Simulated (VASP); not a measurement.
# Mg5Pd (P-62m) in VASP: further runs, part 2 of 2

VASP 6.6.1.

## (4) Single point, r2SCAN

This run uses another cell than the first one, of 18.74 Å³/atom, 1.058 times its volume.

File POSCAR:

```
Mg5Pd
1.0
    5.2117740601      0.0000000000      0.0000000000
   -2.6058870300      4.5135293601      0.0000000000
    0.0000000000      0.0000000000      4.7786519304
Mg Pd
5 1
Direct
    0.3130350000      0.0000000000      0.5000000000
    0.6869650000      0.6869650000      0.5000000000
    0.0000000000      0.3130350000      0.5000000000
    0.3333333333      0.6666666667      0.0000000000
    0.6666666667      0.3333333333      0.0000000000
    0.0000000000      0.0000000000      0.0000000000
```

File INCAR.step1:

```
SYSTEM = Mg5Pd
PREC = Accurate ; ENCUT = 520
ISMEAR = 1 ; SIGMA = 0.15
LREAL = .False. ; LASPH = .True.
NELM = 100 ; NBANDS = 19
GGA = PE ; ALGO = Normal
EDIFF = 1E-4 ; LWAVE = .True.
LCHARG = .False.
```

File INCAR.step2:

```
SYSTEM = Mg5Pd
PREC = Accurate ; ENCUT = 520
EDIFF = 1E-7 ; ISMEAR = 1
SIGMA = 0.15 ; LREAL = .False.
LASPH = .True. ; NELM = 100
ALGO = Normal ; ISIF = 2
LWAVE = .False. ; LCHARG = .False.
METAGGA = R2SCAN ; LMIXTAU = .True.
NBANDS = 19 ; ISTART = 1
```

File KPOINTS:

```
regular mesh
0
Gamma
  5 5 5
  0 0 0
```

Launch:

```sh
$ cat potpaw_PBE.64/Mg/POTCAR potpaw_PBE.64/Pd/POTCAR > POTCAR
$ cp INCAR.step1 INCAR
$ mpirun -np 1 vasp_std > vasp.out
$ cp INCAR.step2 INCAR
$ mpirun -np 1 vasp_std > vasp.out
```

It took 2.6 min on 1 thread of Intel Xeon Platinum 8259CL at 2.50GHz (Skylake/Cascade Lake), shared host; peak memory 0.25 GiB.

It converged, with:

```yaml
Free_energy: -45.1156 eV
Pressure: 2.0 GPa
Largest_force: 0.102 eV/Å
Band_gap_on_the_k_mesh: zero (band 10 reaches 5.08 eV, above the bottom of band 11 at 2.95 eV)
```

Forces on the atoms (eV/Å):
```
Mg   0.102  0.000  0.000
Mg  -0.051 -0.088  0.000
Mg  -0.051  0.088  0.000
Mg   0.000  0.000  0.000
Mg   0.000  0.000  0.000
Pd   0.000  0.000  0.000
```

Levels at points of the mesh, in eV from the Fermi level:
```tsv
k point	band 7	band 8	band 9	band 10	band 11	band 12	band 13	band 14
(0.00, 0.00, 0.00)	-1.46	-0.33	-0.23	-0.15	-0.15	0.95	0.95	1.64
```

Caveat: the PAW data sets were made with another functional, which shifts forces and pressure a little.

## (5) Single point, r2SCAN

This run uses another cell than the first one, of 19.25 Å³/atom, 1.087 times its volume.

POSCAR: that of step 4 with these lines changed.

```diff
@@ -2,5 +2,5 @@
 1.0
-    5.2117740601      0.0000000000      0.0000000000
-   -2.6058870300      4.5135293601      0.0000000000
-    0.0000000000      0.0000000000      4.7786519304
+    5.2589420000      0.0000000000      0.0000000000
+   -2.6294710000      4.5543780000      0.0000000000
+    0.0000000000      0.0000000000      4.8219000000
 Mg Pd
```

File INCAR.step1:

```
PREC = Accurate
ENCUT = 520
ISMEAR = 1
SIGMA = 0.15
LREAL = F
LASPH = T
NELM = 80
NBANDS = 19
GGA = PE
ALGO = Normal
EDIFF = 1E-4
LWAVE = T
LCHARG = F
```

File INCAR.step2:

```
PREC = Accurate
ENCUT = 520
EDIFF = 1E-6
ISMEAR = 1
SIGMA = 0.15
LREAL = F
LASPH = T
NELM = 80
ALGO = Normal
ISIF = 2
LWAVE = F
LCHARG = F
METAGGA = R2SCAN
LMIXTAU = T
NBANDS = 19
ISTART = 1
```

File KPOINTS:

```
regular mesh
0
Gamma
  5 5 5
```

Launch:

```sh
$ cat potpaw_PBE.64/Mg/POTCAR potpaw_PBE.64/Pd/POTCAR > POTCAR
$ cp INCAR.step1 INCAR
$ mpirun -np 1 vasp_std > vasp.out
$ cp INCAR.step2 INCAR
$ mpirun -np 1 vasp_std > vasp.out
```

It took 2.3 min on 1 thread of Intel Xeon Platinum 8259CL at 2.50GHz (Skylake/Cascade Lake), shared host; peak memory 0.25 GiB.

Results (log left out):

| Item | Value |
| --- | --- |
| Free energy | -45.1372 eV |
| Pressure | 0.3 GPa |
| Largest force | 0.072 eV/Å |
| Band gap on the k mesh | zero (band 10 reaches 4.90 eV, above the bottom of band 11 at 2.78 eV) |

Forces on the atoms (eV/Å):
```
Mg   0.072  0.000  0.000
Mg  -0.036 -0.062  0.000
Mg  -0.036  0.062  0.000
Mg   0.000  0.000  0.000
Mg   0.000  0.000  0.000
Pd   0.000  0.000  0.000
```

Stress tensor (GPa, compression positive):
```
0.34 0.00 0.00
0.00 0.34 0.00
0.00 0.00 0.17
```

Levels at points of the mesh, in eV from the Fermi level:
```tsv
k point	band 7	band 8	band 9	band 10	band 11	band 12	band 13	band 14
(0.00, 0.00, 0.00)	-1.43	-0.32	-0.23	-0.14	-0.14	0.91	0.91	1.55
```

Caveat: the PAW data sets were made with another functional, which shifts forces and pressure a little.

## (6) Single point, r2SCAN

This run uses another cell than the first one, of 19.76 Å³/atom, 1.116 times its volume.

POSCAR: that of step 5 with these lines changed.

```diff
@@ -2,5 +2,5 @@
 1.0
-    5.2589420000      0.0000000000      0.0000000000
-   -2.6294710000      4.5543780000      0.0000000000
-    0.0000000000      0.0000000000      4.8219000000
+    5.3052786783      0.0000000000      0.0000000000
+   -2.6526393391      4.5945067461      0.0000000000
+    0.0000000000      0.0000000000      4.8643858896
 Mg Pd
```

File INCAR.step1:

```
PREC = Accurate
ENCUT = 520
ISMEAR = 1
SIGMA = 0.15
LREAL = False
LASPH = True
NELM = 80
NBANDS = 19
GGA = PE
ALGO = Normal
EDIFF = 1E-4
LWAVE = True
LCHARG = False
```

File INCAR.step2:

```
PREC = Accurate
ENCUT = 520
EDIFF = 1E-6
ISMEAR = 1
SIGMA = 0.15
LREAL = False
LASPH = True
NELM = 80
ALGO = Normal
ISIF = 2
LWAVE = False
LCHARG = True
METAGGA = R2SCAN
LMIXTAU = True
LELF = True
LVHAR = True
NBANDS = 19
ISTART = 1
```

KPOINTS is that of step 5.

Potentials or basis: VASP PAW PBE potentials, release 64 (Mg, Pd).

Launch:

```sh
$ cat potpaw_PBE.64/Mg/POTCAR potpaw_PBE.64/Pd/POTCAR > POTCAR
$ cp INCAR.step1 INCAR
$ mpirun -np 1 vasp_std > vasp.out
$ cp INCAR.step2 INCAR
$ mpirun -np 1 vasp_std > vasp.out
```

Wall time 2.2 min (1 thread of Intel Xeon Platinum 8259CL at 2.50GHz (Skylake/Cascade Lake), shared host); peak memory 0.25 GiB.

Results (log left out):

| Quantity | Value |
| --- | --- |
| Free energy | -45.1288 eV |
| Pressure | -1.2 GPa |
| Largest force | 0.045 eV/Å |
| Band gap on the k mesh | zero (band 10 reaches 4.73 eV, above the bottom of band 11 at 2.62 eV) |

Forces on the atoms (eV/Å):
```
Mg   0.045  0.000  0.000
Mg  -0.022 -0.039  0.000
Mg  -0.022  0.039  0.000
Mg   0.000  0.000  0.000
Mg   0.000  0.000  0.000
Pd   0.000  0.000  0.000
```

Stress tensor (GPa, compression positive):
```
-1.07  0.00  0.00
 0.00 -1.07  0.00
 0.00  0.00 -1.38
```

Levels at points of the mesh, in eV from the Fermi level:
```csv
k point,band 6,band 7,band 8,band 9,band 10,band 11,band 12,band 13,band 14,band 15
"(0.00, 0.00, 0.00)",-2.80,-1.39,-0.32,-0.24,-0.12,-0.12,0.87,0.87,1.47,5.29
```

Caveat: the PAW data sets were made with another functional, which shifts forces and pressure a little.

## (7) Summary

```csv
cell,gap on the mesh (eV),pressure (GPa),largest force (eV/Å)
"a = 5.115, b = 5.115, c = 4.690 Å, angles 90.0, 90.0, 120.0°, 6 atoms",none,6.1,0.17
"a = 5.164, b = 5.164, c = 4.735 Å, angles 90.0, 90.0, 120.0°, 6 atoms",none,3.9,0.14
"a = 5.212, b = 5.212, c = 4.779 Å, angles 90.0, 90.0, 120.0°, 6 atoms",none,2.0,0.10
"a = 5.259, b = 5.259, c = 4.822 Å, angles 90.0, 90.0, 120.0°, 6 atoms",none,0.3,0.07
"a = 5.305, b = 5.305, c = 4.864 Å, angles 90.0, 90.0, 120.0°, 6 atoms",none,-1.2,0.04
```

Alike in all rows: task single point; level r2SCAN; potentials or basis VASP PAW PBE potentials, release 64 (Mg, Pd); no spin polarisation; k mesh 5 × 5 × 5; cutoff (eV) 520; smearing methfessel-paxton 0.15 eV.

Caveats: the PAW data sets were made with another functional, which shifts forces and pressure a little.

Total energies depend on the potentials used, so only differences within one code and one set of settings carry meaning.
